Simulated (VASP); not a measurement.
# Hf2CuSb3 (P-4m2) in VASP: further runs

The runs below take Hf2CuSb3 through single point, with r2SCAN.

Program: VASP 6.6.1. These are calculated values, not measurements. Logs are shortened: lines on timing, memory, paths and dates and some standing lists are left out, and cuts for length are marked.

**1. The cell of the first run**

Symmetry: P-4m2, No. 115, tetragonal system. Conventional cell: a = 3.906 Å, b = 3.906 Å, c = 8.540 Å, α = 90.00°, β = 90.00°, γ = 90.00°. Within 4.0 Å of Hf (site symmetry 2mm) lie 7 Sb at 2.93 to 3.08 Å and 2 Cu at 2.98 Å and 4 Hf at 3.91 Å. Within 3.6 Å of Cu (site symmetry -4m2) lie 4 Sb at 2.76 Å and 4 Hf at 2.98 Å. Sb (site symmetry -4m2) has 4 Cu at 2.76 Å and 4 Hf at 2.98 Å within 3.6 Å. Within 4.0 Å of Sb (site symmetry 2mm) lie 5 Hf at 2.93 to 3.08 Å and 10 Sb at 3.48 to 3.91 Å and 2 Cu at 3.76 Å.

**2. Single point, r2SCAN**

POSCAR reads:

```
Hf2CuSb3
1.0
    3.9059655635      0.0000000000      0.0000000000
    0.0000000000      3.9059655635      0.0000000000
    0.0000000000      0.0000000000      8.5400195121
Hf Cu Sb
2 1 3
Direct
    0.0000000000      0.5000000000      0.7370581499
    0.5000000000      0.0000000000      0.2629418501
    0.0000000000      0.0000000000      0.0000000000
    0.5000000000      0.5000000000      0.0000000000
    0.0000000000      0.5000000000      0.3759419765
    0.5000000000      0.0000000000      0.6240580235
```

INCAR.step1 reads:

```
SYSTEM = Hf2CuSb3
PREC = Accurate ; ENCUT = 520
ISMEAR = 0 ; SIGMA = 0.1
LREAL = .False. ; LASPH = .True.
NELM = 80 ; NBANDS = 32
GGA = PE ; ALGO = Normal
EDIFF = 1E-4 ; LWAVE = .True.
LCHARG = .False.
```

INCAR.step2 reads:

```
SYSTEM = Hf2CuSb3
PREC = Accurate ; ENCUT = 520
EDIFF = 1E-6 ; ISMEAR = 0
SIGMA = 0.1 ; LREAL = .False.
LASPH = .True. ; NELM = 80
ALGO = Normal ; ISIF = 2
LWAVE = .False. ; LCHARG = .False.
METAGGA = R2SCAN ; LMIXTAU = .True.
NBANDS = 32 ; ISTART = 1
```

KPOINTS reads:

```
Automatic mesh
0
Gamma
  10 10 4
  0 0 0
```

Potentials or basis: VASP PAW PBE potentials, release 64 (Hf_pv, Cu, Sb).

Command:

```console
cat potpaw_PBE.64/Hf_pv/POTCAR potpaw_PBE.64/Cu/POTCAR potpaw_PBE.64/Sb/POTCAR > POTCAR
cp INCAR.step1 INCAR
mpirun -np 1 vasp_std > vasp.out
cp INCAR.step2 INCAR
mpirun -np 1 vasp_std > vasp.out
```

OUTCAR:

```text
SYSTEM = Hf2CuSb3
   PREC = Accurate
   ENCUT = 520
   EDIFF = 1E-6
   ISMEAR = 0
   LREAL = .False.
   LASPH = .True.
   NELM = 80
   ISIF = 2
   METAGGA = R2SCAN
   ISTART = 1

 ion  position               nearest neighbor table
   1  0.000  0.500  0.737-   6 2.93   6 2.93   6 2.93   6 2.93   4 2.98   4 2.98   3 2.98   3 2.98
                             5 3.08
   2  0.500  0.000  0.263-   5 2.93   5 2.93   5 2.93   5 2.93   4 2.98   3 2.98   3 2.98   4 2.98
                             6 3.08
   3  0.000  0.000  0.000-   4 2.76   4 2.76   4 2.76   4 2.76   2 2.98   2 2.98   1 2.98   1 2.98

   4  0.500  0.500  0.000-   3 2.76   3 2.76   3 2.76   3 2.76   2 2.98   1 2.98   1 2.98   2 2.98
                             5 3.76   6 3.76   5 3.76   6 3.76
   5  0.000  0.500  0.376-   2 2.93   2 2.93   2 2.93   2 2.93   1 3.08   6 3.48   6 3.48   6 3.48
                             6 3.48   4 3.76   4 3.76
   6  0.500  0.000  0.624-   1 2.93   1 2.93   1 2.93   1 2.93   2 3.08   5 3.48   5 3.48   5 3.48
                             5 3.48   4 3.76   4 3.76

  LATTYP: Found a simple tetragonal cell.
 ALAT       =     3.9059655635
 C/A-ratio  =     2.1864041997

  Lattice vectors:

 A1 = (   3.9059655635,   0.0000000000,   0.0000000000)
 A2 = (   0.0000000000,   3.9059655635,   0.0000000000)
 A3 = (   0.0000000000,   0.0000000000,   8.5400195121)

Analysis of symmetry for initial positions (statically):
=====================================================================
 Subroutine PRICEL returns:
 Original cell was already a primitive cell.

 Routine SETGRP: Setting up the symmetry group for a
 simple tetragonal supercell.

 Subroutine GETGRP returns: Found  8 space group operations
 (whereof  8 operations were pure point group operations)
 out of a pool of 16 trial point group operations.

The static configuration has the point symmetry D_2d.

Analysis of symmetry for dynamics (positions and initial velocities):
=====================================================================
 Subroutine PRICEL returns:
 Original cell was already a primitive cell.

 Routine SETGRP: Setting up the symmetry group for a
 simple tetragonal supercell.

 Subroutine GETGRP returns: Found  8 space group operations
 (whereof  8 operations were pure point group operations)
 out of a pool of 16 trial point group operations.

The dynamic configuration has the point symmetry D_2d.

 Subroutine INISYM returns: Found  8 space group operations
 (whereof  8 operations are pure point group operations),
 and found     1 'primitive' translations

----------------------------------------------------------------------------------------

                                     Primitive cell

  volume of cell :     130.2914

  direct lattice vectors                    reciprocal lattice vectors
     3.905965564  0.000000000  0.000000000     0.256018642  0.000000000  0.000000000
     0.000000000  3.905965564  0.000000000     0.000000000  0.256018642  0.000000000
     0.000000000  0.000000000  8.540019512     0.000000000  0.000000000  0.117095751

  length of vectors
     3.905965564  3.905965564  8.540019512     0.256018642  0.256018642  0.117095751

  position of ions in fractional coordinates (direct lattice)
     0.000000000  0.500000000  0.737058150
     0.500000000  0.000000000  0.262941850
     0.000000000  0.000000000  0.000000000
     0.500000000  0.500000000  0.000000000
     0.000000000  0.500000000  0.375941977
     0.500000000  0.000000000  0.624058023

  ion indices of the primitive-cell ions
   primitive index   ion index
                 1           1
                 2           2
                 3           3
                 4           4
                 5           5
                 6           6

----------------------------------------------------------------------------------------

 KPOINTS: Automatic mesh

Automatic generation of k-mesh.
 Grid dimensions read from file:
 generate k-points for:   10   10    4

 Generating k-lattice:

  Cartesian coordinates                     Fractional coordinates (reciprocal lattice)
     0.025601864  0.000000000  0.000000000     0.100000000  0.000000000  0.000000000
     0.000000000  0.025601864  0.000000000     0.000000000  0.100000000  0.000000000
     0.000000000  0.000000000  0.029273938     0.000000000  0.000000000  0.250000000

  Length of vectors
     0.025601864  0.025601864  0.029273938

  Shift w.r.t. Gamma in fractional coordinates (k-lattice)
     0.000000000  0.000000000  0.000000000

 Subroutine IBZKPT returns following result:
 ===========================================

 Found     63 irreducible k-points:

 Following reciprocal coordinates:
            Coordinates               Weight
  0.000000  0.000000  0.000000      1.000000
  0.100000  0.000000  0.000000      4.000000
  0.200000  0.000000  0.000000      4.000000
  0.300000  0.000000  0.000000      4.000000
  0.400000  0.000000  0.000000      4.000000
  0.500000  0.000000  0.000000      2.000000
[... 16 lines left out ...]
  0.100000  0.000000  0.250000      8.000000
  0.200000  0.000000  0.250000      8.000000
 [... further k-points ...]
   k-points           NKPTS =     63   k-points in BZ     NKDIM =     63   number of bands    NBANDS=     32
   number of dos      NEDOS =    301   number of ions     NIONS =      6
   total plane-waves  NPLWV =  57600
   dimension x,y,z NGX =    30 NGY =   30 NGZ =   64
   dimension x,y,z NGXF=    60 NGYF=   60 NGZF=  128
   ions per type =               2   1   3
   NGX,Y,Z   is equivalent  to a cutoff of  12.77, 12.77, 12.46 a.u.
   NGXF,Y,Z  is equivalent  to a cutoff of  25.54, 25.54, 24.92 a.u.
 SYSTEM =  Hf2CuSb3
   PREC   = accura    normal or accurate (medium, high low for compatibility)
   ISTART =      1    job   : 0-new  1-cont  2-samecut
   ICHARG =      0    charge: 1-file 2-atom 10-const
   ISPIN  =      1    spin polarized calculation?
   LNONCOLLINEAR =      F non collinear calculations
   LSORBIT =      F    spin-orbit coupling
   LASPH  =      T    aspherical Exc in radial PAW
   ENCUT  =  520.0 eV  38.22 Ry    6.18 a.u.   7.26  7.26 15.88*2*pi/ulx,y,z
   NELM   =     80;   NELMIN=  2; NELMDL=  0     # of ELM steps
   EDIFF  = 0.1E-05   stopping-criterion for ELM
   LREAL  =      F    real-space projection
   EDIFFG = 0.1E-04   stopping-criterion for IOM
   NSW    =      0    number of steps for IOM
   IBRION =     -1    ionic relax: 0-MD 1-quasi-New 2-CG
   NFREE  =      0    steps in history (QN), initial steepest desc. (CG)
   ISIF   =      2    stress and relaxation
   ISYM   =      2    0-nonsym 1-usesym 2-fastsym
   POTIM  = 0.5000    time-step for ionic-motion
   TEBEG  =    0.0;   TEEND  =   0.0 temperature during run
   PSTRESS=    0.0 pullay stress
   NELECT =      46.0000    total number of electrons
   NUPDOWN=      -1.0000    fix difference up-down
   EMIN   =  10.00;   EMAX   =-10.00  energy-range for DOS
   EFERMI =   0.00;   METHOD = LEGACY
   ISMEAR =     0;   SIGMA  =   0.10  broadening in eV -4-tet -1-fermi 0-gaus
   EFERMI_NEDOS =   21; number of points for ismear=-14 and -15
   IALGO  =     38    algorithm
   IMIX   =      4    mixing-type and parameters
     AMIX     =   0.40;   BMIX     =  1.00
     AMIX_MAG =   1.60;   BMIX_MAG =  1.00
  volume/ion in A,a.u.               =      21.72       146.54
  Fermi-wavevector in a.u.,A,eV,Ry     =   1.157059  2.186525 18.215287  1.338786
  Thomas-Fermi vector in A             =   2.293674
   LORBIT       =      0    0 simple, 1 ext, 2 COOP (PROOUT), +10 PAW based schemes
   METAGGA = R2SCAN    functional components
   LHFCALC =     F    Hartree Fock is set to
   AEXX    =    0.0000 exact exchange contribution
   IVDW    =     0    specifies the selected vdW correction
   LEPSILON=     F    determine dielectric tensor
   LRPA    =     F    only Hartree local field effects (RPA)
 non-spin polarized calculation
 Gauss-broadening in eV      SIGMA  =   0.10
  energy-cutoff  :      520.00
  volume of cell :      130.29
 maximum number of plane-waves:      3536
 NGX is ok and might be reduce to    30
   NGX = 15   NGY = 15   NGZ = 31

 number of electron      46.0000016 magnetization

 Free energy of the ion-electron system (eV)
  ---------------------------------------------------
  ext. energy  EPLUGINS =         0.00000000
  ---------------------------------------------------
  free energy    TOTEN  =      -180.60338082 eV

  energy without entropy =     -180.59081951  energy(sigma->0) =     -180.59710017

 E-fermi :   7.4433     XC(G=0): -11.6644

 val. band max:        7.4224788282   @ k =   0.2000   0.1000   0.2500
 cond. band min:       7.4465097030   @ k =   0.2000   0.2000   0.5000
 fundamental gap:      0.0240308747
 Fermi energy:         7.4433217845

 k-point     1 :       0.0000    0.0000    0.0000
  band No.  band energies     occupation
      1     -24.7761      2.00000
      2     -24.7625      2.00000
      3     -24.7259      2.00000
      4     -24.7259      2.00000
      5     -24.6686      2.00000
      6     -24.6686      2.00000
[... 24 lines left out ...]
     31      10.2650      0.00000
     32      12.9530      0.00000

 k-point     2 :       0.1000    0.0000    0.0000
  band No.  band energies     occupation
      1     -24.7751      2.00000
      2     -24.7622      2.00000
      3     -24.7315      2.00000
      4     -24.7251      2.00000
      5     -24.6746      2.00000
      6     -24.6678      2.00000
[... 24 lines left out ...]
     31      10.8828      0.00000
     32      12.5479      0.00000
[... 733 lines left out ...]
     31      10.8371      0.00000
     32      12.1482      0.00000

 k-point    24 :       0.2000    0.0000    0.2500
  band No.  band energies     occupation
      1     -24.7713      2.00000
      2     -24.7630      2.00000
      3     -24.7462      2.00000
      4     -24.7231      2.00000
      5     -24.6902      2.00000
      6     -24.6658      2.00000
[... 24 lines left out ...]
     31      11.6902      0.00000
     32      12.0172      0.00000

 [... further k-points ...]

------------------------ aborting loop because EDIFF is reached ----------------------------------------

  FORCE on cell =-STRESS in cart. coord.  units (eV):
  Direction    XX          YY          ZZ          XY          YZ          ZX
  --------------------------------------------------------------------------------------
  -------------------------------------------------------------------------------------
  Total       -0.1428842     -0.1428842     -0.2294453      0.0000000      0.0000000     -0.0000000
  in kB       -1.7570299     -1.7570299     -2.8214614      0.0000000      0.0000000     -0.0000000
  external PRESSURE =      -2.1118404 kB  Pullay stress =       0.0000000 kB

 VOLUME and BASIS-vectors are now :
 -----------------------------------------------------------------------------
  energy-cutoff  :      520.00
  volume of cell :      130.29
      direct lattice vectors                 reciprocal lattice vectors
     3.905965564  0.000000000  0.000000000     0.256018642  0.000000000  0.000000000
     0.000000000  3.905965564  0.000000000     0.000000000  0.256018642  0.000000000
     0.000000000  0.000000000  8.540019512     0.000000000  0.000000000  0.117095751

 POSITION                                       TOTAL-FORCE (eV/Angst)
 -----------------------------------------------------------------------------------
      0.00000      1.95298      6.29449         0.000000     -0.000000      0.003001
      1.95298      0.00000      2.24553        -0.000000     -0.000000     -0.003001
      0.00000      0.00000      0.00000         0.000000      0.000000      0.000000
      1.95298      1.95298      0.00000         0.000000      0.000000      0.000000
      0.00000      1.95298      3.21055         0.000000     -0.000000     -0.003598
      1.95298      0.00000      5.32947        -0.000000      0.000000      0.003598
 -----------------------------------------------------------------------------------
    total drift:                                0.000000     -0.000000      0.000000

  FREE ENERGIE OF THE ION-ELECTRON SYSTEM (eV)
  ---------------------------------------------------
  free  energy   TOTEN  =      -180.6033808199 eV

  energy  without entropy=     -180.5908195108  energy(sigma->0) =     -180.59710017
```

It took 13 min on 1 thread of Intel Xeon Platinum 8488C (Sapphire Rapids), shared host; peak memory 0.42 GiB.

What came out:

```yaml
Free_energy: -180.6034 eV
Pressure: -0.2 GPa
Largest_force: 0.004 eV/Å
Band_gap_on_the_k_mesh: zero (bands 23 and 24 overlap by 2.61 eV)
```

Forces on the atoms (eV/Å):
```
Hf   0.000  0.000  0.003
Hf   0.000  0.000 -0.003
Cu   0.000  0.000  0.000
Sb   0.000  0.000  0.000
Sb   0.000  0.000 -0.004
Sb   0.000  0.000  0.004
```

Caveat: the PAW data sets were made with another functional, which shifts forces and pressure a little; spin-orbit coupling is left out, which moves the levels of the heavy elements.

**3. Single point, r2SCAN**

This run uses another cell than the first one, of 22.03 Å³/atom.

POSCAR reads:

```
Hf2CuSb3
1.0
    3.9216000000      0.0000000000      0.0000000000
    0.0000000000      3.9216000000      0.0000000000
    0.0000000000      0.0000000000      8.5947000000
Hf Cu Sb
2 1 3
Direct
    0.0000000000      0.5000000000      0.7369203703
    0.5000000000      0.0000000000      0.2630796297
    0.0000000000      0.0000000000      0.0000000000
    0.5000000000      0.5000000000      0.0000000000
    0.0000000000      0.5000000000      0.3757689762
    0.5000000000      0.0000000000      0.6242310238
```

INCAR.step1 reads:

```
SYSTEM = Hf2CuSb3
PREC = Accurate
ENCUT = 520
ISMEAR = 0
SIGMA = 0.1
LREAL = .FALSE.
LASPH = .TRUE.
NELM = 80
NBANDS = 32
GGA = PE
ALGO = Normal
EDIFF = 1E-4
LWAVE = .TRUE.
LCHARG = .FALSE.
```

INCAR.step2 reads:

```
SYSTEM = Hf2CuSb3
PREC = Accurate
ENCUT = 520
EDIFF = 1E-6
ISMEAR = 0
SIGMA = 0.1
LREAL = .FALSE.
LASPH = .TRUE.
NELM = 80
ALGO = Normal
ISIF = 2
LWAVE = .FALSE.
LCHARG = .TRUE.
METAGGA = R2SCAN
LMIXTAU = .TRUE.
LELF = .TRUE.
LVHAR = .TRUE.
NBANDS = 32
ISTART = 1
```

KPOINTS reads:

```
regular mesh
0
G
  10 10 4
  0 0 0
```

Potentials or basis: VASP PAW PBE potentials, release 64 (Hf_pv, Cu, Sb).

Command:

```console
cat potpaw_PBE.64/Hf_pv/POTCAR potpaw_PBE.64/Cu/POTCAR potpaw_PBE.64/Sb/POTCAR > POTCAR
cp INCAR.step1 INCAR
mpirun -np 1 vasp_std > vasp.out
cp INCAR.step2 INCAR
mpirun -np 1 vasp_std > vasp.out
```

Wall time 12 min (1 thread of Intel Xeon Platinum 8488C (Sapphire Rapids), shared host); peak memory 0.43 GiB.

It converged, with:

```yaml
Free_energy: -180.5923 eV
Pressure: -1.6 GPa
Largest_force: 0.008 eV/Å
Band_gap_on_the_k_mesh: zero (bands 23 and 24 overlap by 2.57 eV)
```

Forces in eV/Å, atoms in the order of the input:
```
Hf   0.000  0.000  0.008
Hf   0.000  0.000 -0.008
Cu   0.000  0.000  0.000
Sb   0.000  0.000  0.000
Sb   0.000  0.000 -0.008
Sb   0.000  0.000  0.008
```

Stress tensor (GPa, compression positive):
```
-1.51  0.00  0.00
 0.00 -1.51  0.00
 0.00  0.00 -1.90
```

Levels at points of the mesh, in eV from the Fermi level:
```
           k point  band 21  band 22  band 23  band 24  band 25  band 26
(0.00, 0.00, 0.00)    -1.21    -0.94     0.82     0.82     1.23     1.85
(0.50, 0.00, 0.00)    -1.10    -1.05     0.53     0.71     1.50     2.62
(0.50, 0.50, 0.00)    -2.08    -2.08    -1.97    -1.66     0.20     2.88
(0.00, 0.00, 0.50)    -1.17    -0.61    -0.17     0.94     0.94     1.81
(0.50, 0.00, 0.50)    -1.56    -0.29     0.37     0.77     1.77     2.88
(0.50, 0.50, 0.50)    -1.87    -1.79    -1.41    -1.41     0.11     2.72
```

Caveat: the PAW data sets were made with another functional, which shifts forces and pressure a little; spin-orbit coupling is left out, which moves the levels of the heavy elements.

The gap in the log of VASP goes by the Fermi energy; the results here count the filled bands.